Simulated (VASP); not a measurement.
## InAg: equation of state with r2SCAN

Crystal: InAg.

```
In Ag
1.0
     3.45907    0.00000    0.00000
     0.00000    3.45907    0.00000
     0.00000    0.00000    3.45907
In Ag
1 1
Direct
  0.50000 0.50000 0.50000
  0.00000 0.00000 0.00000
```

The cell comes from a database or a generator and needn't be the stable form of this composition.

* Program: VASP 6.6.1
* Task: equation of state
* Functional: r2SCAN
* Potentials or basis: VASP PAW PBE potentials, release 64 (In_d, Ag)
* Cutoff: 520 eV
* k mesh: 8 × 8 × 8
* Occupations: fermi-dirac, width 0.05 eV
* Spin: no spin polarisation
* Ladder: gaps
* Further INCAR settings: ALGO = Normal; EDIFF = 1e-07

* Equilibrium volume: 20.71 Å³/atom
* Bulk modulus: 66 GPa
* Pressure derivative of the bulk modulus: 6.2 (rough: it moves with the points fitted)

Energy against volume, from the lowest point:
| volume (Å³/atom) | energy (meV/atom) |
| --- | --- |
| 19.866 | 7.79 |
| 20.280 | 1.91 |
| 20.694 | 0.00 |
| 21.108 | 1.52 |
| 21.522 | 6.00 |

All runs of the series together: 5.7 min on 1 thread of Intel(R) Xeon(R) Platinum 8488C (Sapphire Rapids), with other jobs on the host.

Caveat: the PAW data sets were made with another functional, which shifts forces and pressure a little.
